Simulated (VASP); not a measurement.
# Cu2Sn2Pd (P-3m1) in VASP: a series of runs

The runs below take Cu2Sn2Pd through single point, with PBEsol, LDA, BLYP.

Everything below comes from runs of VASP 6.6.1. Logs are shortened: lines on timing, memory, paths and dates and some standing lists are left out, and cuts for length are marked.

### 1 The cell of the first run

The structure is trigonal, space group P-3m1 (No. 164). The conventional cell has a = 4.416 Å, b = 4.416 Å, c = 5.522 Å, α = 90.00°, β = 90.00°, γ = 120.00°. Within 3.4 Å of Cu (site symmetry 3m) lie 5 Sn at 2.60 to 2.77 Å and 3 Pd at 2.78 Å and 3 Cu at 3.39 Å. Sn (site symmetry 3m) has 5 Cu at 2.60 to 2.77 Å and 3 Pd at 3.03 Å and 3 Sn at 3.40 Å within 3.5 Å. Pd (site symmetry -3m) has 6 Cu at 2.78 Å and 6 Sn at 3.03 Å within 3.7 Å.

### 2 Single point, PBEsol

Input file INCAR:

```
SYSTEM = Cu2Sn2Pd
PREC = Accurate ; ENCUT = 520
EDIFF = 1E-6 ; ISMEAR = 1
SIGMA = 0.02 ; LREAL = .False.
LASPH = .True. ; NELM = 60
ALGO = Normal ; ISIF = 2
LWAVE = .False. ; LCHARG = .False.
GGA = PS ; NBANDS = 38
```

Input file KPOINTS:

```
regular mesh
0
Gamma
  8 8 5
  0 0 0
```

Input file POSCAR:

```
Cu2Sn2Pd
1.0
    4.4158690000      0.0000000000      0.0000000000
   -2.2079340000      3.8242550000      0.0000000000
    0.0000000000      0.0000000000      5.5218450000
Cu Sn Pd
2 2 1
Direct
    0.3333333333      0.6666666667      0.7023370000
    0.6666666667      0.3333333333      0.2976630000
    0.3333333333      0.6666666667      0.2042310000
    0.6666666667      0.3333333333      0.7957690000
    0.0000000000      0.0000000000      0.5000000000
```

Potentials or basis: VASP PAW PBE potentials, release 64 (Cu, Sn_d, Pd).

On the command line:

```bash
> cat potpaw_PBE.64/Cu/POTCAR potpaw_PBE.64/Sn_d/POTCAR potpaw_PBE.64/Pd/POTCAR > POTCAR
> mpirun -np 1 vasp_std > vasp.out
```

OUTCAR:

```text
SYSTEM = Cu2Sn2Pd
   PREC = Accurate
   ENCUT = 520
   EDIFF = 1E-6
   ISMEAR = 1
   LREAL = .False.
   LASPH = .True.
   NELM = 60
   ISIF = 2
   GGA = PS

 ion  position               nearest neighbor table
   1  0.333  0.667  0.702-   4 2.60   4 2.60   4 2.60   3 2.75   3 2.77   5 2.78   5 2.78   5 2.78

   2  0.667  0.333  0.298-   3 2.60   3 2.60   3 2.60   4 2.75   4 2.77   5 2.78   5 2.78   5 2.78

   3  0.333  0.667  0.204-   2 2.60   2 2.60   2 2.60   1 2.75   1 2.77   5 3.03   5 3.03   5 3.03
                             4 3.40   4 3.40   4 3.40
   4  0.667  0.333  0.796-   1 2.60   1 2.60   1 2.60   2 2.75   2 2.77   5 3.03   5 3.03   5 3.03
                             3 3.40   3 3.40   3 3.40
   5  0.000  0.000  0.500-   1 2.78   2 2.78   1 2.78   2 2.78   2 2.78   1 2.78   3 3.03   4 3.03
                             4 3.03   3 3.03   4 3.03   3 3.03

  LATTYP: Found a hexagonal cell.
 ALAT       =     4.4158690000
 C/A-ratio  =     1.2504548935

  Lattice vectors:

 A1 = (   4.4158690000,   0.0000000000,   0.0000000000)
 A2 = (  -2.2079340000,   3.8242550000,   0.0000000000)
 A3 = (   0.0000000000,   0.0000000000,   5.5218450000)

Analysis of symmetry for initial positions (statically):
=====================================================================
 Subroutine PRICEL returns:
 Original cell was already a primitive cell.

 Routine SETGRP: Setting up the symmetry group for a
 hexagonal supercell.

 Subroutine GETGRP returns: Found 12 space group operations
 (whereof 12 operations were pure point group operations)
 out of a pool of 24 trial point group operations.

The static configuration has the point symmetry D_3d.

Analysis of symmetry for dynamics (positions and initial velocities):
=====================================================================
 Subroutine PRICEL returns:
 Original cell was already a primitive cell.

 Routine SETGRP: Setting up the symmetry group for a
 hexagonal supercell.

 Subroutine GETGRP returns: Found 12 space group operations
 (whereof 12 operations were pure point group operations)
 out of a pool of 24 trial point group operations.

The dynamic configuration has the point symmetry D_3d.

 Subroutine INISYM returns: Found 12 space group operations
 (whereof 12 operations are pure point group operations),
 and found     1 'primitive' translations

----------------------------------------------------------------------------------------

                                     Primitive cell

  volume of cell :      93.2497

  direct lattice vectors                    reciprocal lattice vectors
     4.415869000  0.000000000  0.000000000     0.226455993  0.130744390  0.000000000
    -2.207934000  3.824255000  0.000000000     0.000000000  0.261488839  0.000000000
     0.000000000  0.000000000  5.521845000     0.000000000  0.000000000  0.181098890

  length of vectors
     4.415869000  4.415868981  5.521845000     0.261488838  0.261488839  0.181098890

  position of ions in fractional coordinates (direct lattice)
     0.333333333  0.666666667  0.702337000
     0.666666667  0.333333333  0.297663000
     0.333333333  0.666666667  0.204231000
     0.666666667  0.333333333  0.795769000
     0.000000000  0.000000000  0.500000000

  ion indices of the primitive-cell ions
   primitive index   ion index
                 1           1
                 2           2
                 3           3
                 4           4
                 5           5

----------------------------------------------------------------------------------------

 KPOINTS: regular mesh

Automatic generation of k-mesh.
 Grid dimensions read from file:
 generate k-points for:    8    8    5

 Generating k-lattice:

  Cartesian coordinates                     Fractional coordinates (reciprocal lattice)
     0.028306999  0.016343049  0.000000000     0.125000000  0.000000000  0.000000000
     0.000000000  0.032686105  0.000000000     0.000000000  0.125000000  0.000000000
     0.000000000  0.000000000  0.036219778     0.000000000  0.000000000  0.200000000

  Length of vectors
     0.032686105  0.032686105  0.036219778

  Shift w.r.t. Gamma in fractional coordinates (k-lattice)
     0.000000000  0.000000000  0.000000000

 Subroutine IBZKPT returns following result:
 ===========================================

 Found     40 irreducible k-points:

 Following reciprocal coordinates:
            Coordinates               Weight
  0.000000  0.000000  0.000000      1.000000
  0.125000  0.000000  0.000000      6.000000
  0.250000  0.000000  0.000000      6.000000
  0.375000  0.000000  0.000000      6.000000
  0.500000  0.000000  0.000000      3.000000
  0.125000  0.125000  0.000000      6.000000
[... 16 lines left out ...]
 -0.125000  0.500000  0.200000     12.000000
  0.250000  0.250000  0.200000     12.000000
 [... further k-points ...]
   k-points           NKPTS =     40   k-points in BZ     NKDIM =     40   number of bands    NBANDS=     38
   number of dos      NEDOS =    301   number of ions     NIONS =      5
   total plane-waves  NPLWV =  54432
   dimension x,y,z NGX =    36 NGY =   36 NGZ =   42
   dimension x,y,z NGXF=    72 NGYF=   72 NGZF=   84
   ions per type =               2   2   1
   NGX,Y,Z   is equivalent  to a cutoff of  13.55, 13.55, 12.64 a.u.
   NGXF,Y,Z  is equivalent  to a cutoff of  27.11, 27.11, 25.29 a.u.
 SYSTEM =  Cu2Sn2Pd
   PREC   = accura    normal or accurate (medium, high low for compatibility)
   ISTART =      0    job   : 0-new  1-cont  2-samecut
   ICHARG =      2    charge: 1-file 2-atom 10-const
   ISPIN  =      1    spin polarized calculation?
   LNONCOLLINEAR =      F non collinear calculations
   LSORBIT =      F    spin-orbit coupling
   LASPH  =      T    aspherical Exc in radial PAW
   ENCUT  =  520.0 eV  38.22 Ry    6.18 a.u.   8.21  8.21 10.27*2*pi/ulx,y,z
   NELM   =     60;   NELMIN=  2; NELMDL= -5     # of ELM steps
   EDIFF  = 0.1E-05   stopping-criterion for ELM
   LREAL  =      F    real-space projection
   EDIFFG = 0.1E-04   stopping-criterion for IOM
   NSW    =      0    number of steps for IOM
   IBRION =     -1    ionic relax: 0-MD 1-quasi-New 2-CG
   NFREE  =      0    steps in history (QN), initial steepest desc. (CG)
   ISIF   =      2    stress and relaxation
   ISYM   =      2    0-nonsym 1-usesym 2-fastsym
   POTIM  = 0.5000    time-step for ionic-motion
   TEBEG  =    0.0;   TEEND  =   0.0 temperature during run
   PSTRESS=    0.0 pullay stress
   NELECT =      60.0000    total number of electrons
   NUPDOWN=      -1.0000    fix difference up-down
   EMIN   =  10.00;   EMAX   =-10.00  energy-range for DOS
   EFERMI =   0.00;   METHOD = LEGACY
   ISMEAR =     1;   SIGMA  =   0.02  broadening in eV -4-tet -1-fermi 0-gaus
   EFERMI_NEDOS =   21; number of points for ismear=-14 and -15
   IALGO  =     38    algorithm
   IMIX   =      4    mixing-type and parameters
     AMIX     =   0.40;   BMIX     =  1.00
     AMIX_MAG =   1.60;   BMIX_MAG =  1.00
  volume/ion in A,a.u.               =      18.65       125.86
  Fermi-wavevector in a.u.,A,eV,Ry     =   1.413328  2.670802 27.177568  1.997495
  Thomas-Fermi vector in A             =   2.534985
   LORBIT       =      0    0 simple, 1 ext, 2 COOP (PROOUT), +10 PAW based schemes
   GGA     = PS    functional components
   LHFCALC =     F    Hartree Fock is set to
   AEXX    =    0.0000 exact exchange contribution
   IVDW    =     0    specifies the selected vdW correction
   LEPSILON=     F    determine dielectric tensor
   LRPA    =     F    only Hartree local field effects (RPA)
 non-spin polarized calculation
 Methfessel and Paxton  Order N= 1 SIGMA  =   0.02
  energy-cutoff  :      520.00
  volume of cell :       93.25
 maximum number of plane-waves:      2547
 NGX is ok and might be reduce to    36
   NGX = 17   NGY = 17   NGZ = 21

 number of electron      59.9999988 magnetization

 Free energy of the ion-electron system (eV)
  ---------------------------------------------------
  ext. energy  EPLUGINS =         0.00000000
  ---------------------------------------------------
  free energy    TOTEN  =       -23.55467177 eV

  energy without entropy =      -23.55444188  energy(sigma->0) =      -23.55459514

 E-fermi :   7.9212     XC(G=0): -11.4702

 val. band max:        7.8850377957   @ k =   0.0000   0.2500   0.2000
 cond. band min:       7.9237004769   @ k =  -0.1250   0.5000   0.4000
 fundamental gap:      0.0386626812
 Fermi energy:         7.9212213501

 k-point     1 :       0.0000    0.0000    0.0000
  band No.  band energies     occupation
      1     -13.3878      2.00000
      2     -13.3698      2.00000
      3     -13.3698      2.00000
      4     -13.3408      2.00000
      5     -13.3408      2.00000
      6     -13.3367      2.00000
[... 30 lines left out ...]
     37      12.8159      0.00000
     38      15.1265      0.00000

 k-point     2 :       0.1250    0.0000    0.0000
  band No.  band energies     occupation
      1     -13.3870      2.00000
      2     -13.3697      2.00000
      3     -13.3657      2.00000
      4     -13.3459      2.00000
      5     -13.3387      2.00000
      6     -13.3331      2.00000
[... 30 lines left out ...]
     37      13.8710      0.00000
     38      15.0779      0.00000

 k-point     3 :       0.2500    0.0000    0.0000
  band No.  band energies     occupation
      1     -13.3843      2.00000
      2     -13.3693      2.00000
      3     -13.3584      2.00000
      4     -13.3497      2.00000
      5     -13.3329      2.00000
      6     -13.3302      2.00000
[... 30 lines left out ...]
     37      14.0002      0.00000
     38      14.3381      0.00000

 k-point     4 :       0.3750    0.0000    0.0000
  band No.  band energies     occupation
      1     -13.3818      2.00000
      2     -13.3692      2.00000
      3     -13.3564      2.00000
      4     -13.3472      2.00000
      5     -13.3261      2.00000
      6     -13.3260      2.00000
[... 30 lines left out ...]
     37      14.1919      0.00000
     38      15.4607      0.00000
[... 703 lines left out ...]
      4     -13.3387      2.00000
      5     -13.3315      2.00000
      6     -13.3199      2.00000
[... 30 lines left out ...]
     37      15.3978      0.00000
     38      16.6242      0.00000

 k-point    23 :      -0.1250    0.5000    0.2000
  band No.  band energies     occupation
      1     -13.3762      2.00000
      2     -13.3679      2.00000
      3     -13.3537      2.00000
      4     -13.3444      2.00000
      5     -13.3250      2.00000
      6     -13.3186      2.00000
[... 30 lines left out ...]
     37      15.5539      0.00000
     38      16.7755      0.00000

 k-point    24 :       0.2500    0.2500    0.2000
  band No.  band energies     occupation
      1     -13.3735      2.00000
      2     -13.3693      2.00000
      3     -13.3564      2.00000
      4     -13.3400      2.00000
      5     -13.3316      2.00000
      6     -13.3192      2.00000
[... 30 lines left out ...]
     37      15.2607      0.00000
     38      15.5808      0.00000

 [... further k-points ...]

------------------------ aborting loop because EDIFF is reached ----------------------------------------

  FORCE on cell =-STRESS in cart. coord.  units (eV):
  Direction    XX          YY          ZZ          XY          YZ          ZX
  --------------------------------------------------------------------------------------
  -------------------------------------------------------------------------------------
  Total       -3.4005329     -3.4005334     -2.6182023     -0.0000004     -0.0000000      0.0000000
  in kB      -58.4265613    -58.4265695    -44.9848775     -0.0000076     -0.0000000      0.0000000
  external PRESSURE =     -53.9460028 kB  Pullay stress =       0.0000000 kB

 VOLUME and BASIS-vectors are now :
 -----------------------------------------------------------------------------
  energy-cutoff  :      520.00
  volume of cell :       93.25
      direct lattice vectors                 reciprocal lattice vectors
     4.415869000  0.000000000  0.000000000     0.226455993  0.130744390  0.000000000
    -2.207934000  3.824255000  0.000000000     0.000000000  0.261488839  0.000000000
     0.000000000  0.000000000  5.521845000     0.000000000  0.000000000  0.181098890

 POSITION                                       TOTAL-FORCE (eV/Angst)
 -----------------------------------------------------------------------------------
      0.00000      2.54950      3.87820        -0.000000     -0.000000     -0.170990
      2.20793      1.27475      1.64365        -0.000000      0.000000      0.170990
      0.00000      2.54950      1.12773         0.000000     -0.000000      0.111419
      2.20793      1.27475      4.39411         0.000000      0.000000     -0.111419
      0.00000      0.00000      2.76092         0.000000      0.000000     -0.000000
 -----------------------------------------------------------------------------------
    total drift:                                0.000000     -0.000000      0.000000

  FREE ENERGIE OF THE ION-ELECTRON SYSTEM (eV)
  ---------------------------------------------------
  free  energy   TOTEN  =       -23.5546717684 eV

  energy  without entropy=      -23.5544418830  energy(sigma->0) =      -23.55459514
```

Wall time 2.5 min (1 thread of AMD EPYC 9R14 (Zen 4), shared host); peak memory 0.27 GiB.

What came out:

```yaml
Free_energy: -23.5547 eV
Pressure: -5.4 GPa
Largest_force: 0.171 eV/Å
Band_gap_on_the_k_mesh: zero (bands 30 and 31 overlap by 2.54 eV)
```

Forces on the atoms (eV/Å):
```
Cu   0.000  0.000 -0.171
Cu   0.000  0.000  0.171
Sn   0.000  0.000  0.111
Sn   0.000  0.000 -0.111
Pd   0.000  0.000  0.000
```

Stress tensor (GPa, compression positive):
```
-5.84  0.00  0.00
 0.00 -5.84  0.00
 0.00  0.00 -4.50
```

Caveat: the cell stands under tension; the PAW data sets were made with another functional, which shifts forces and pressure a little; spin-orbit coupling is left out, which moves the levels of the heavy elements.

### 3 Single point, LDA

Input file INCAR:

```
SYSTEM = Cu2Sn2Pd
  PREC = Accurate
  ENCUT = 520
  EDIFF = 1E-6
  ISMEAR = 1
  SIGMA = 0.02
  LREAL = .False.
  LASPH = .True.
  NELM = 80
  ALGO = Normal
  ISIF = 2
  LWAVE = .False.
  LCHARG = .True.
  GGA = CA
  LELF = .True.
  LVHAR = .True.
  NBANDS = 38
```

Input file KPOINTS:

```
Automatic mesh
0
Gamma
  8 8 5
  0 0 0
```

POSCAR is that of step 2.

Potentials or basis: VASP PAW LDA potentials, release 64 (Cu, Sn_d, Pd).

On the command line:

```bash
> cat potpaw_LDA.64/Cu/POTCAR potpaw_LDA.64/Sn_d/POTCAR potpaw_LDA.64/Pd/POTCAR > POTCAR
> mpirun -np 1 vasp_std > vasp.out
```

It took 2.3 min on 1 thread of AMD EPYC 9R14 (Zen 4), shared host; peak memory 0.24 GiB.

Results (log left out):

```
Free energy            : -25.2225 eV
Pressure               : -8.5 GPa
Largest force          : 0.236 eV/Å
Band gap on the k mesh : zero (bands 30 and 31 overlap by 2.55 eV)
```

Forces on the atoms (eV/Å):
```
Cu   0.000  0.000 -0.168
Cu   0.000  0.000  0.168
Sn   0.000  0.000  0.236
Sn   0.000  0.000 -0.236
Pd   0.000  0.000  0.000
```

Stress tensor (GPa, compression positive):
```
-9.12  0.00  0.00
 0.00 -9.12  0.00
 0.00  0.00 -7.32
```

Levels at points of the mesh, in eV from the Fermi level:
| k point | band 28 | band 29 | band 30 | band 31 | band 32 | band 33 |
| --- | --- | --- | --- | --- | --- | --- |
| (0.00, 0.00, 0.00) | -1.55 | 0.97 | 1.47 | 1.47 | 2.82 | 2.82 |
| (0.50, 0.00, 0.00) | -2.05 | -1.99 | -1.20 | -0.46 | -0.04 | 2.73 |

Caveat: the cell stands under tension; spin-orbit coupling is left out, which moves the levels of the heavy elements.

(Continued in part 2 of 2.)
